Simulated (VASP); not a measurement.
# BaTiO3: NMR shieldings, part 2 of 5

Wanted: the shieldings and field gradients at the nuclei of BaTiO3. The cell has space group Pm-3m. The start is a cell from a database of measured crystal structures.

VASP 6.6.1, plane waves and PAW; the level of theory is named at each step.

Still holding for the runs below: This run has no spin polarisation, although Ti can carry a moment.

So far. Step 2 (Ground state): The cell has a gap of 1.85 eV on this mesh and a pressure of +3.4 GPa, which holds the misfit of the given cell and coordinates with this functional, and any error of cutoff, mesh and data sets. Spin-orbit coupling is left out, which can shift or reorder these edges.

## (3) Shielding tensors

This step: chemical shifts by linear response (GIPAW), PBE, no spin polarisation; plane waves and PAW (Ba_sv, Ti_sv, O) (VASP 6.6.1).

LCHIMAG computes the induced currents by linear response. It needs tightly converged orbitals and a cutoff well above the default; LEFG adds the field gradients at no cost.

The input, INCAR:

```
SYSTEM = BaTiO3
PREC = Accurate
ENCUT = 560
EDIFF = 1E-09
NELM = 100
ISMEAR = 0
SIGMA = 0.01
LREAL = .FALSE.
ALGO = Normal
GGA = PE
NBANDS = 26
LWAVE = .FALSE.
LCHARG = .FALSE.
KPAR = 2
LCHIMAG = .TRUE.
LEFG = .TRUE.
DQ = 0.001
ICHIBARE = 1
LNMR_SYM_RED = .TRUE.
```

The input, POSCAR:

```
BaTiO3
1.0
    4.0060000000      0.0000000000      0.0000000000
    0.0000000000      4.0060000000      0.0000000000
    0.0000000000      0.0000000000      4.0060000000
Ba Ti O
1 1 3
Direct
    0.5000000000      0.5000000000      0.5000000000
    0.0000000000      0.0000000000      0.0000000000
    0.0000000000      0.0000000000      0.5000000000
    0.0000000000      0.5000000000      0.0000000000
    0.5000000000      0.0000000000      0.0000000000
```

The input, KPOINTS:

```
Automatic mesh
0
Gamma
10 10 10
0 0 0
```

The projector-augmented-wave data sets are Ba_sv, Ti_sv and O (PBE family, release 64).

The run is started by

```bash
> mpirun -np 2 vasp_std
```

Log:

```text
[... set-up lines as in an earlier step ...]
 entering main loop
       N       E                     dE             d eps       ncg     rms          rms(c)
DAV:   1     0.451803285357E+03    0.45180E+03   -0.21544E+04  2920   0.173E+03
DAV:   2    -0.243950472423E+01   -0.45424E+03   -0.43892E+03  3426   0.453E+02
DAV:   3    -0.487156216912E+02   -0.46276E+02   -0.45473E+02  3416   0.145E+02
DAV:   4    -0.509560264858E+02   -0.22404E+01   -0.22379E+01  4550   0.296E+01
DAV:   5    -0.509942154656E+02   -0.38189E-01   -0.38177E-01  3804   0.376E+00    0.228E+01
DAV:   6    -0.401572928643E+02    0.10837E+02   -0.66711E+01  4244   0.711E+01    0.989E+00
DAV:   7    -0.401275037491E+02    0.29789E-01   -0.10836E+01  3734   0.236E+01    0.641E+00
DAV:   8    -0.399558217174E+02    0.17168E+00   -0.87956E-01  3682   0.841E+00    0.298E+00
DAV:   9    -0.399884248363E+02   -0.32603E-01   -0.27879E-01  4026   0.399E+00    0.125E+00
DAV:  10    -0.399736133892E+02    0.14811E-01   -0.78658E-02  3672   0.300E+00    0.443E-01
DAV:  11    -0.399723124588E+02    0.13009E-02   -0.62977E-03  4392   0.667E-01    0.551E-02
DAV:  12    -0.399723501958E+02   -0.37737E-04   -0.59028E-04  3348   0.199E-01    0.537E-02
DAV:  13    -0.399723116871E+02    0.38509E-04   -0.14962E-04  3930   0.127E-01    0.180E-02
DAV:  14    -0.399723138409E+02   -0.21538E-05   -0.91359E-06  3510   0.317E-02    0.653E-03
DAV:  15    -0.399723132810E+02    0.55997E-06   -0.32667E-06  3886   0.200E-02    0.117E-03
DAV:  16    -0.399723132454E+02    0.35556E-07   -0.51196E-07  3748   0.744E-03    0.154E-03
DAV:  17    -0.399723132613E+02   -0.15868E-07   -0.18904E-07  3882   0.413E-03    0.448E-04
DAV:  18    -0.399723132517E+02    0.96225E-08   -0.16987E-08  3698   0.136E-03    0.142E-04
DAV:  19    -0.399723132530E+02   -0.13274E-08   -0.17879E-09  2470   0.341E-04    0.560E-05
DAV:  20    -0.399723132542E+02   -0.11764E-08   -0.26383E-10  1838   0.134E-04    0.156E-05
DAV:  21    -0.399723132521E+02    0.20113E-08   -0.84486E-11  1784   0.774E-05    0.979E-06
DAV:  22    -0.399723132518E+02    0.36971E-09   -0.30671E-11  1764   0.460E-05
ion   1
     0.0000000    -0.0000000    -0.0000000     0.0000000     0.0000000     0.0000000
     0.0000600    -0.0000000    -0.0000000     0.0000000     0.0000000     0.0000000
     0.0000826    -0.0000000    -0.0000000     0.0000000     0.0000000     0.0000000
     0.0001137    -0.0000000    -0.0000000     0.0000000     0.0000000     0.0000000
     0.0001566    -0.0000000    -0.0000000     0.0000000     0.0000000     0.0000000

     0.0000000    -0.0000000    -0.0000000     0.0000000     0.0000000     0.0000000
     0.0000600    -0.0000000    -0.0000000     0.0000000     0.0000000     0.0000000
     0.0000826    -0.0000000    -0.0000000     0.0000000     0.0000000     0.0000000
     0.0001137    -0.0000000    -0.0000000     0.0000000     0.0000000     0.0000000
     0.0001566    -0.0000000    -0.0000000     0.0000000     0.0000000     0.0000000

ion   2
     0.0000000     0.0000000     0.0000000     0.0000000    -0.0000000     0.0000000
     0.0000422     0.0000000     0.0000000     0.0000000    -0.0000000     0.0000000
     0.0000581     0.0000000     0.0000000     0.0000000    -0.0000000     0.0000000
     0.0000800     0.0000000     0.0000000     0.0000000    -0.0000000     0.0000000
     0.0001102     0.0000000     0.0000000     0.0000000    -0.0000000     0.0000000

     0.0000000     0.0000000     0.0000000     0.0000000    -0.0000000     0.0000000
     0.0000422     0.0000000     0.0000000     0.0000000    -0.0000000     0.0000000
     0.0000581     0.0000000     0.0000000     0.0000000    -0.0000000     0.0000000
     0.0000800     0.0000000     0.0000000     0.0000000    -0.0000000     0.0000000
     0.0001102     0.0000000     0.0000000     0.0000000    -0.0000000     0.0000000

ion   3
     0.0000000     0.0000000    -0.0000000    -4.2220659    -0.0000000     0.0000000
     0.0000293     0.0000000    -0.0000000    -4.2220658    -0.0000000     0.0000000
     0.0000403     0.0000000    -0.0000000    -4.2220658    -0.0000000     0.0000000
     0.0000555     0.0000000    -0.0000000    -4.2220657    -0.0000000     0.0000000
     0.0000765     0.0000000    -0.0000000    -4.2220656    -0.0000000     0.0000000

     0.0000000     0.0000000    -0.0000000   -16.8549933    -0.0000000     0.0000000
     0.0000293     0.0000000    -0.0000000   -16.8549885    -0.0000000     0.0000000
     0.0000403     0.0000000    -0.0000000   -16.8549853    -0.0000000     0.0000000
     0.0000555     0.0000000    -0.0000000   -16.8549798    -0.0000000     0.0000000
     0.0000765     0.0000000    -0.0000000   -16.8549706    -0.0000000     0.0000000

ion   4
     0.0000000     0.0000000     0.0000000     2.1110329     0.0000000     3.6564163
     0.0000293     0.0000000     0.0000000     2.1110329     0.0000000     3.6564163
     0.0000403     0.0000000     0.0000000     2.1110329     0.0000000     3.6564162
     0.0000555     0.0000000     0.0000000     2.1110329     0.0000000     3.6564162
     0.0000765     0.0000000     0.0000000     2.1110328     0.0000000     3.6564161

     0.0000000     0.0000000     0.0000000     8.4274967     0.0000000    14.5968524
     0.0000293     0.0000000     0.0000000     8.4274942     0.0000000    14.5968482
     0.0000403     0.0000000     0.0000000     8.4274926     0.0000000    14.5968454
     0.0000555     0.0000000     0.0000000     8.4274899     0.0000000    14.5968407
     0.0000765     0.0000000     0.0000000     8.4274853     0.0000000    14.5968327

ion   5
     0.0000000     0.0000000    -0.0000000     2.1110329     0.0000000    -3.6564163
     0.0000293     0.0000000    -0.0000000     2.1110329     0.0000000    -3.6564163
     0.0000403     0.0000000    -0.0000000     2.1110329     0.0000000    -3.6564162
     0.0000555     0.0000000    -0.0000000     2.1110329     0.0000000    -3.6564162
     0.0000765     0.0000000    -0.0000000     2.1110328     0.0000000    -3.6564161

     0.0000000     0.0000000    -0.0000000     8.4274967     0.0000000   -14.5968524
     0.0000293     0.0000000    -0.0000000     8.4274942     0.0000000   -14.5968482
     0.0000403     0.0000000    -0.0000000     8.4274926     0.0000000   -14.5968454
     0.0000555     0.0000000    -0.0000000     8.4274899     0.0000000   -14.5968407
     0.0000765     0.0000000    -0.0000000     8.4274853     0.0000000   -14.5968327

   1 F= -.39972313E+02 E0= -.39972313E+02  d E =-.346678E-29
DAV:   1    -0.402876831523E+03   -0.40288E+03    0.00000E+00     0   0.000E+00
DAV:   2    -0.402876831523E+03    0.00000E+00    0.00000E+00     0   0.000E+00
BDIR= 1  IDIR= 2  IQ= -1
[...]
RMM:  10    -0.142562396555E+03   -0.48184E-07   -0.15154E-07  4090   0.745E-04
RMM:  11    -0.142562396562E+03   -0.71067E-08   -0.25297E-08  3163   0.256E-04
RMM:  12    -0.142562396563E+03   -0.99664E-09   -0.28711E-09  2629   0.111E-04
BDIR= 3  IDIR= 1  IQ=  0
DAV:   1    -0.805753652326E+03   -0.80575E+03   -0.14842E-11  1720   0.224E-05
DAV:   2    -0.805753652326E+03   -0.49567E-10   -0.72590E-12  1690   0.129E-05
       N       E                     dE             d eps       ncg     rms
RMM:   1    -0.132380301795E+03   -0.13238E+03   -0.66183E+02  4036   0.206E+02
RMM:   2    -0.141736779660E+03   -0.93565E+01   -0.33622E+01  5308   0.203E+01
RMM:   3    -0.142449767475E+03   -0.71299E+00   -0.13776E+00  5415   0.481E+00
RMM:   4    -0.142494615776E+03   -0.44848E-01   -0.12873E-01  5546   0.117E+00
RMM:   5    -0.142497893613E+03   -0.32778E-02   -0.74062E-03  5437   0.294E-01
RMM:   6    -0.142498183077E+03   -0.28946E-03   -0.88900E-04  5555   0.872E-02
RMM:   7    -0.142498214568E+03   -0.31491E-04   -0.87208E-05  5361   0.249E-02
RMM:   8    -0.142498217717E+03   -0.31491E-05   -0.96456E-06  5199   0.755E-03
RMM:   9    -0.142498218101E+03   -0.38373E-06   -0.11944E-06  4882   0.226E-03
RMM:  10    -0.142498218148E+03   -0.47096E-07   -0.14615E-07  4007   0.740E-04
RMM:  11    -0.142498218155E+03   -0.68398E-08   -0.24299E-08  3083   0.253E-04
RMM:  12    -0.142498218156E+03   -0.95815E-09   -0.27425E-09  2547   0.111E-04
BDIR= 3  IDIR= 1  IQ=  1
DAV:   1    -0.805809580348E+03   -0.80581E+03   -0.35957E-02  3772   0.187E+00
DAV:   2    -0.805809871138E+03   -0.29079E-03   -0.29079E-03  3358   0.276E-01
DAV:   3    -0.805809878475E+03   -0.73376E-05   -0.73376E-05  4082   0.380E-02
DAV:   4    -0.805809878609E+03   -0.13428E-06   -0.13429E-06  3492   0.513E-03
DAV:   5    -0.805809878614E+03   -0.42447E-08   -0.41948E-08  3942   0.750E-04
DAV:   6    -0.805809878614E+03   -0.27967E-10   -0.44845E-10  2146   0.966E-05
       N       E                     dE             d eps       ncg     rms
RMM:   1    -0.132337075523E+03   -0.13234E+03   -0.66158E+02  4035   0.206E+02
RMM:   2    -0.141675119157E+03   -0.93380E+01   -0.33496E+01  5310   0.203E+01
RMM:   3    -0.142386090348E+03   -0.71097E+00   -0.13718E+00  5426   0.481E+00
RMM:   4    -0.142430659676E+03   -0.44569E-01   -0.12703E-01  5577   0.117E+00
RMM:   5    -0.142434061357E+03   -0.34017E-02   -0.76707E-03  5472   0.296E-01
RMM:   6    -0.142434364883E+03   -0.30353E-03   -0.89230E-04  5607   0.877E-02
RMM:   7    -0.142434396702E+03   -0.31819E-04   -0.87640E-05  5445   0.251E-02
RMM:   8    -0.142434399906E+03   -0.32037E-05   -0.97730E-06  5302   0.763E-03
RMM:   9    -0.142434400290E+03   -0.38428E-06   -0.11809E-06  4980   0.227E-03
RMM:  10    -0.142434400336E+03   -0.46170E-07   -0.14321E-07  4099   0.741E-04
RMM:  11    -0.142434400343E+03   -0.66545E-08   -0.23611E-08  3179   0.253E-04
RMM:  12    -0.142434400344E+03   -0.92354E-09   -0.26471E-09  2628   0.110E-04
BDIR= 3  IDIR= 2  IQ= -1
DAV:   1    -0.805700056461E+03   -0.80570E+03   -0.39152E-02  3626   0.186E+00
DAV:   2    -0.805700395665E+03   -0.33920E-03   -0.33920E-03  3520   0.283E-01
DAV:   3    -0.805700402329E+03   -0.66635E-05   -0.66635E-05  3968   0.401E-02
DAV:   4    -0.805700402484E+03   -0.15536E-06   -0.15530E-06  3682   0.574E-03
DAV:   5    -0.805700402487E+03   -0.31732E-08   -0.32288E-08  3976   0.790E-04
DAV:   6    -0.805700402487E+03   -0.57071E-10   -0.43878E-10  2364   0.102E-04
       N       E                     dE             d eps       ncg     rms
RMM:   1    -0.117011127718E+03   -0.11701E+03   -0.60195E+02  4041   0.200E+02
RMM:   2    -0.123346780978E+03   -0.63357E+01   -0.23290E+01  5203   0.173E+01
RMM:   3    -0.123849421226E+03   -0.50264E+00   -0.96727E-01  5362   0.411E+00
RMM:   4    -0.123880357873E+03   -0.30937E-01   -0.86834E-02  5481   0.964E-01
RMM:   5    -0.123882912083E+03   -0.25542E-02   -0.58381E-03  5478   0.258E-01
RMM:   6    -0.123883158611E+03   -0.24653E-03   -0.83166E-04  5568   0.744E-02
RMM:   7    -0.123883179537E+03   -0.20927E-04   -0.49865E-05  5475   0.197E-02
RMM:   8    -0.123883181294E+03   -0.17563E-05   -0.58876E-06  5344   0.594E-03
RMM:   9    -0.123883181511E+03   -0.21736E-06   -0.60060E-07  4828   0.178E-03
RMM:  10    -0.123883181536E+03   -0.24958E-07   -0.88669E-08  3864   0.621E-04
RMM:  11    -0.123883181540E+03   -0.37318E-08   -0.11233E-08  2894   0.218E-04
RMM:  12    -0.123883181540E+03   -0.45542E-09   -0.14998E-09  2511   0.103E-04
BDIR= 3  IDIR= 2  IQ=  0
DAV:   1    -0.805753652326E+03   -0.80575E+03   -0.14739E-11  1720   0.224E-05
DAV:   2    -0.805753652326E+03   -0.59458E-10   -0.68026E-12  1690   0.129E-05
       N       E                     dE             d eps       ncg     rms
RMM:   1    -0.117052662976E+03   -0.11705E+03   -0.60226E+02  4040   0.200E+02
RMM:   2    -0.123390910461E+03   -0.63382E+01   -0.23285E+01  5201   0.173E+01
RMM:   3    -0.123893321755E+03   -0.50241E+00   -0.96373E-01  5347   0.411E+00
RMM:   4    -0.123924421018E+03   -0.31099E-01   -0.87917E-02  5440   0.964E-01
RMM:   5    -0.123926890082E+03   -0.24691E-02   -0.56412E-03  5413   0.257E-01
RMM:   6    -0.123927117790E+03   -0.22771E-03   -0.76844E-04  5491   0.737E-02
RMM:   7    -0.123927137718E+03   -0.19928E-04   -0.48765E-05  5335   0.196E-02
RMM:   8    -0.123927139422E+03   -0.17034E-05   -0.57322E-06  5199   0.589E-03
RMM:   9    -0.123927139633E+03   -0.21178E-06   -0.57786E-07  4682   0.177E-03
RMM:  10    -0.123927139657E+03   -0.23942E-07   -0.85931E-08  3728   0.615E-04
RMM:  11    -0.123927139661E+03   -0.35441E-08   -0.10450E-08  2784   0.215E-04
RMM:  12    -0.123927139661E+03   -0.43136E-09   -0.14355E-09  2424   0.102E-04
BDIR= 3  IDIR= 2  IQ=  1
DAV:   1    -0.805806760943E+03   -0.80581E+03   -0.39102E-02  3616   0.186E+00
DAV:   2    -0.805807101449E+03   -0.34051E-03   -0.34050E-03  3518   0.283E-01
DAV:   3    -0.805807107634E+03   -0.61850E-05   -0.61850E-05  3972   0.393E-02
DAV:   4    -0.805807107802E+03   -0.16794E-06   -0.16790E-06  3712   0.561E-03
DAV:   5    -0.805807107804E+03   -0.26608E-08   -0.27299E-08  3922   0.747E-04
DAV:   6    -0.805807107805E+03   -0.31378E-10   -0.40510E-10  2334   0.906E-05
       N       E                     dE             d eps       ncg     rms
RMM:   1    -0.117084208296E+03   -0.11708E+03   -0.60245E+02  4039   0.201E+02
RMM:   2    -0.123433123464E+03   -0.63489E+01   -0.23303E+01  5201   0.173E+01
RMM:   3    -0.123936258091E+03   -0.50313E+00   -0.96432E-01  5362   0.412E+00
RMM:   4    -0.123967341100E+03   -0.31083E-01   -0.87811E-02  5477   0.964E-01
RMM:   5    -0.123969807384E+03   -0.24663E-02   -0.56457E-03  5473   0.257E-01
RMM:   6    -0.123970033235E+03   -0.22585E-03   -0.76017E-04  5561   0.736E-02
RMM:   7    -0.123970053029E+03   -0.19794E-04   -0.48712E-05  5477   0.196E-02
RMM:   8    -0.123970054724E+03   -0.16948E-05   -0.56985E-06  5351   0.591E-03
RMM:   9    -0.123970054934E+03   -0.20997E-06   -0.57590E-07  4841   0.177E-03
RMM:  10    -0.123970054958E+03   -0.23684E-07   -0.84448E-08  3887   0.616E-04
RMM:  11    -0.123970054961E+03   -0.34838E-08   -0.10293E-08  2897   0.215E-04
RMM:  12    -0.123970054962E+03   -0.41646E-09   -0.13759E-09  2518   0.102E-04
       N       E                     dE             d eps       ncg     rms
RLQ:   1    -0.879657705124E+01   -0.87966E+01   -0.72470E+01  4446   0.492E+01
RLQ:   2    -0.944995715075E+01   -0.65338E+00   -0.15352E+00  4995   0.368E+00
RLQ:   3    -0.948906943813E+01   -0.39112E-01   -0.67406E-02  4926   0.662E-01
RLQ:   4    -0.949085633332E+01   -0.17869E-02   -0.42358E-03  5198   0.172E-01
RLQ:   5    -0.949102002201E+01   -0.16369E-03   -0.37375E-04  4940   0.436E-02
RLQ:   6    -0.949103224192E+01   -0.12220E-04   -0.31182E-05  4744   0.118E-02
RLQ:   7    -0.949103335601E+01   -0.11141E-05   -0.25530E-06  4292   0.313E-03
RLQ:   8    -0.949103346353E+01   -0.10752E-06   -0.29660E-07  3852   0.929E-04
RLQ:   9    -0.949103347281E+01   -0.92816E-08   -0.22348E-08  3074   0.260E-04
RLQ:  10    -0.949103347360E+01   -0.78998E-09   -0.17868E-09  2174   0.102E-04
```

Run time: 40 min. Hardware: 2 MPI ranks of AMD EPYC 7R43, shared host; peak memory 1.2 GiB.

(Continued in part 3 of 5.)

[Lines on the potential files, build, host, timing and source positions are cut from VASP's logs without a mark.]

[Logs are printed without paths, hosts, clocks, repeated set-up lines and the standing remarks that a program may print on its own settings, such as how far it seeks lower states.]

[Hosts, paths, dates, database ids (printed as entryN), source tags and the programs' standing remarks are cut or masked in the printed files.]
